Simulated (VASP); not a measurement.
# SrPd2 (Fd-3m) in VASP: single point with r2SCAN

Aim: the single point of SrPd2 with r2SCAN.

All numbers are computed with VASP 6.6.1; they aren't measurements. Logs are shortened: lines on timing, memory, paths and dates and some standing lists are left out, and cuts for length are marked.

### 1 The cell of the first run

The structure is cubic, space group Fd-3m (No. 227). Conventional cell: a = 7.762 Å, b = 7.762 Å, c = 7.762 Å, α = 90.00°, β = 90.00°, γ = 90.00°. Within 3.6 Å of Pd (site symmetry -3m) lie 6 Pd at 2.74 Å and 6 Sr at 3.22 Å. Sr (site symmetry -43m) has 12 Pd at 3.22 Å and 4 Sr at 3.36 Å within 4.2 Å.

### 2 Single point, r2SCAN

File POSCAR:

```
SrPd2
1.0
    0.0000000000      3.8808750000      3.8808750000
    3.8808750000      0.0000000000      3.8808750000
    3.8808750000      3.8808750000      0.0000000000
Pd Sr
4 2
Direct
    0.6250000000      0.6250000000      0.6250000000
    0.1250000000      0.6250000000      0.6250000000
    0.6250000000      0.6250000000      0.1250000000
    0.6250000000      0.1250000000      0.6250000000
    0.0000000000      0.0000000000      0.0000000000
    0.2500000000      0.2500000000      0.2500000000
```

File INCAR.step1:

```
ALGO = Normal
EDIFF = 1E-5
ENCUT = 550
GGA = PE
GGA_COMPAT = F
ISMEAR = -1
LASPH = T
LCHARG = F
LREAL = F
LWAVE = T
NBANDS = 39
NELM = 120
PREC = Accurate
SIGMA = 0.1
```

File INCAR.step2:

```
ALGO = Normal
EDIFF = 1E-6
ENCUT = 550
GGA_COMPAT = F
ISIF = 2
ISMEAR = -1
ISTART = 1
LASPH = T
LCHARG = F
LMIXTAU = T
LREAL = F
LWAVE = F
METAGGA = R2SCAN
NBANDS = 39
NELM = 120
PREC = Accurate
SIGMA = 0.1
```

File KPOINTS:

```
k-points
0
Gamma
  8 8 8
```

Potentials or basis: VASP PAW PBE potentials, release 64 (Pd, Sr_sv).

Command:

```
cat potpaw_PBE.64/Pd/POTCAR potpaw_PBE.64/Sr_sv/POTCAR > POTCAR
cp INCAR.step1 INCAR
mpirun -np 1 vasp_std > vasp.out
cp INCAR.step2 INCAR
mpirun -np 1 vasp_std > vasp.out
```

OUTCAR:

```text
EDIFF = 1E-6
   ENCUT = 550
   ISIF = 2
   ISMEAR = -1
   ISTART = 1
   LASPH = T
   LREAL = F
   METAGGA = R2SCAN
   NELM = 120
   PREC = Accurate

 ion  position               nearest neighbor table
   1  0.625  0.625  0.625-   2 2.74   3 2.74   4 2.74   3 2.74   4 2.74   2 2.74   6 3.22   5 3.22
                             6 3.22   5 3.22   6 3.22   5 3.22
   2  0.125  0.625  0.625-   1 2.74   3 2.74   4 2.74   1 2.74   3 2.74   4 2.74   5 3.22   6 3.22
                             6 3.22   6 3.22   5 3.22   5 3.22
   3  0.625  0.625  0.125-   1 2.74   1 2.74   2 2.74   4 2.74   4 2.74   2 2.74   6 3.22   5 3.22
                             6 3.22   5 3.22   6 3.22   5 3.22
   4  0.625  0.125  0.625-   1 2.74   3 2.74   1 2.74   2 2.74   3 2.74   2 2.74   6 3.22   5 3.22
                             6 3.22   6 3.22   5 3.22   5 3.22
   5  0.000  0.000  0.000-   4 3.22   2 3.22   1 3.22   3 3.22   3 3.22   3 3.22   1 3.22   2 3.22
                             4 3.22   2 3.22   1 3.22   4 3.22   6 3.36   6 3.36   6 3.36   6 3.36
   6  0.250  0.250  0.250-   3 3.22   1 3.22   2 3.22   4 3.22   2 3.22   4 3.22   1 3.22   4 3.22
                             3 3.22   1 3.22   3 3.22   2 3.22   5 3.36   5 3.36   5 3.36   5 3.36

  LATTYP: Found a face centered cubic cell.
 ALAT       =     7.7617500000

  Lattice vectors:

 A1 = (   0.0000000000,   3.8808750000,   3.8808750000)
 A2 = (   3.8808750000,   0.0000000000,   3.8808750000)
 A3 = (   3.8808750000,   3.8808750000,   0.0000000000)

Analysis of symmetry for initial positions (statically):
=====================================================================
 Subroutine PRICEL returns:
 Original cell was already a primitive cell.

 Routine SETGRP: Setting up the symmetry group for a
 face centered cubic supercell.

 Subroutine GETGRP returns: Found 48 space group operations
 (whereof 24 operations were pure point group operations)
 out of a pool of 48 trial point group operations.

The static configuration has the point symmetry T_d .
 The point group associated with its full space group is O_h .

Analysis of symmetry for dynamics (positions and initial velocities):
=====================================================================
 Subroutine PRICEL returns:
 Original cell was already a primitive cell.

 Routine SETGRP: Setting up the symmetry group for a
 face centered cubic supercell.

 Subroutine GETGRP returns: Found 48 space group operations
 (whereof 24 operations were pure point group operations)
 out of a pool of 48 trial point group operations.

The dynamic configuration has the point symmetry T_d .
[... 113 lines left out ...]
   NFREE  =      0    steps in history (QN), initial steepest desc. (CG)
   ISIF   =      2    stress and relaxation
   ISYM   =      2    0-nonsym 1-usesym 2-fastsym
   POTIM  = 0.5000    time-step for ionic-motion
   TEBEG  =    0.0;   TEEND  =   0.0 temperature during run
   PSTRESS=    0.0 pullay stress
   NELECT =      60.0000    total number of electrons
   NUPDOWN=      -1.0000    fix difference up-down
   EMIN   =  10.00;   EMAX   =-10.00  energy-range for DOS
   EFERMI =   0.00;   METHOD = LEGACY
   ISMEAR =    -1;   SIGMA  =   0.10  broadening in eV -4-tet -1-fermi 0-gaus
   EFERMI_NEDOS =   21; number of points for ismear=-14 and -15
   IALGO  =     38    algorithm
   IMIX   =      4    mixing-type and parameters
     AMIX     =   0.40;   BMIX     =  1.00
     AMIX_MAG =   1.60;   BMIX_MAG =  1.00
  volume/ion in A,a.u.               =      19.48       131.48
  Fermi-wavevector in a.u.,A,eV,Ry     =   1.310747  2.476953 23.375600  1.718058
  Thomas-Fermi vector in A             =   2.441256
   LORBIT       =      0    0 simple, 1 ext, 2 COOP (PROOUT), +10 PAW based schemes
   METAGGA = R2SCAN    functional components
   LHFCALC =     F    Hartree Fock is set to
   AEXX    =    0.0000 exact exchange contribution
   IVDW    =     0    specifies the selected vdW correction
   LEPSILON=     F    determine dielectric tensor
   LRPA    =     F    only Hartree local field effects (RPA)
 non-spin polarized calculation
  energy-cutoff  :      550.00
  volume of cell :      116.90
 maximum number of plane-waves:      3479
 NGX is ok and might be reduce to    42
   NGX = 21   NGY = 21   NGZ = 21

 number of electron      60.0000008 magnetization

 Free energy of the ion-electron system (eV)
  ---------------------------------------------------
  ext. energy  EPLUGINS =         0.00000000
  ---------------------------------------------------
  free energy    TOTEN  =      -125.97112063 eV

  energy without entropy =     -125.89680477  energy(sigma->0) =     -125.93396270

 E-fermi :   7.0363     XC(G=0): -12.1251

 val. band max:        7.0245918669   @ k =  -0.2500   0.3750   0.1250
 cond. band min:       7.0545329330   @ k =  -0.3750   0.2500   0.0000
 fundamental gap:      0.0299410661
 Fermi energy:         7.0363488252

 k-point     1 :       0.0000    0.0000    0.0000
  band No.  band energies     occupation
      1     -29.8399      2.00000
      2     -29.6560      2.00000
      3     -11.5021      2.00000
      4     -11.5021      2.00000
      5     -11.5021      2.00000
      6     -11.0394      2.00000
[... 997 lines left out ...]
     38      11.2061      0.00000
     39      12.5586      0.00000

 [... further k-points ...]

------------------------ aborting loop because EDIFF is reached ----------------------------------------

  FORCE on cell =-STRESS in cart. coord.  units (eV):
  Direction    XX          YY          ZZ          XY          YZ          ZX
  --------------------------------------------------------------------------------------
  -------------------------------------------------------------------------------------
  Total        2.9825080      2.9825080      2.9825080      0.0000000      0.0000000      0.0000000
  in kB       40.8764570     40.8764570     40.8764570      0.0000000      0.0000000      0.0000000
  external PRESSURE =      40.8764570 kB  Pullay stress =       0.0000000 kB

 VOLUME and BASIS-vectors are now :
 -----------------------------------------------------------------------------
  energy-cutoff  :      550.00
  volume of cell :      116.90
      direct lattice vectors                 reciprocal lattice vectors
     0.000000000  3.880875000  3.880875000    -0.128836925  0.128836925  0.128836925
     3.880875000  0.000000000  3.880875000     0.128836925 -0.128836925  0.128836925
     3.880875000  3.880875000  0.000000000     0.128836925  0.128836925 -0.128836925

 POSITION                                       TOTAL-FORCE (eV/Angst)
 -----------------------------------------------------------------------------------
      4.85109      4.85109      4.85109        -0.000000      0.000000      0.000000
      4.85109      2.91066      2.91066        -0.000000     -0.000000      0.000000
      2.91066      2.91066      4.85109        -0.000000     -0.000000      0.000000
      2.91066      4.85109      2.91066        -0.000000     -0.000000      0.000000
      0.00000      0.00000      0.00000         0.000000      0.000000      0.000000
      1.94044      1.94044      1.94044        -0.000000     -0.000000     -0.000000
 -----------------------------------------------------------------------------------
    total drift:                                0.000000      0.000000      0.000000

  FREE ENERGIE OF THE ION-ELECTRON SYSTEM (eV)
  ---------------------------------------------------
  free  energy   TOTEN  =      -125.9711206314 eV

  energy  without entropy=     -125.8968047745  energy(sigma->0) =     -125.93396270
```

Wall time 9 min (1 thread of Intel Xeon Platinum 8488C (Sapphire Rapids), shared host); peak memory 0.35 GiB.

Results:

| Property | Result |
| --- | --- |
| Free energy | -125.9711 eV |
| Pressure | 4.1 GPa |
| Band gap on the k mesh | zero (bands 30 and 31 overlap by 0.79 eV) |

Caveat: the cell stands under pressure; the PAW data sets were made with another functional, which shifts forces and pressure a little.
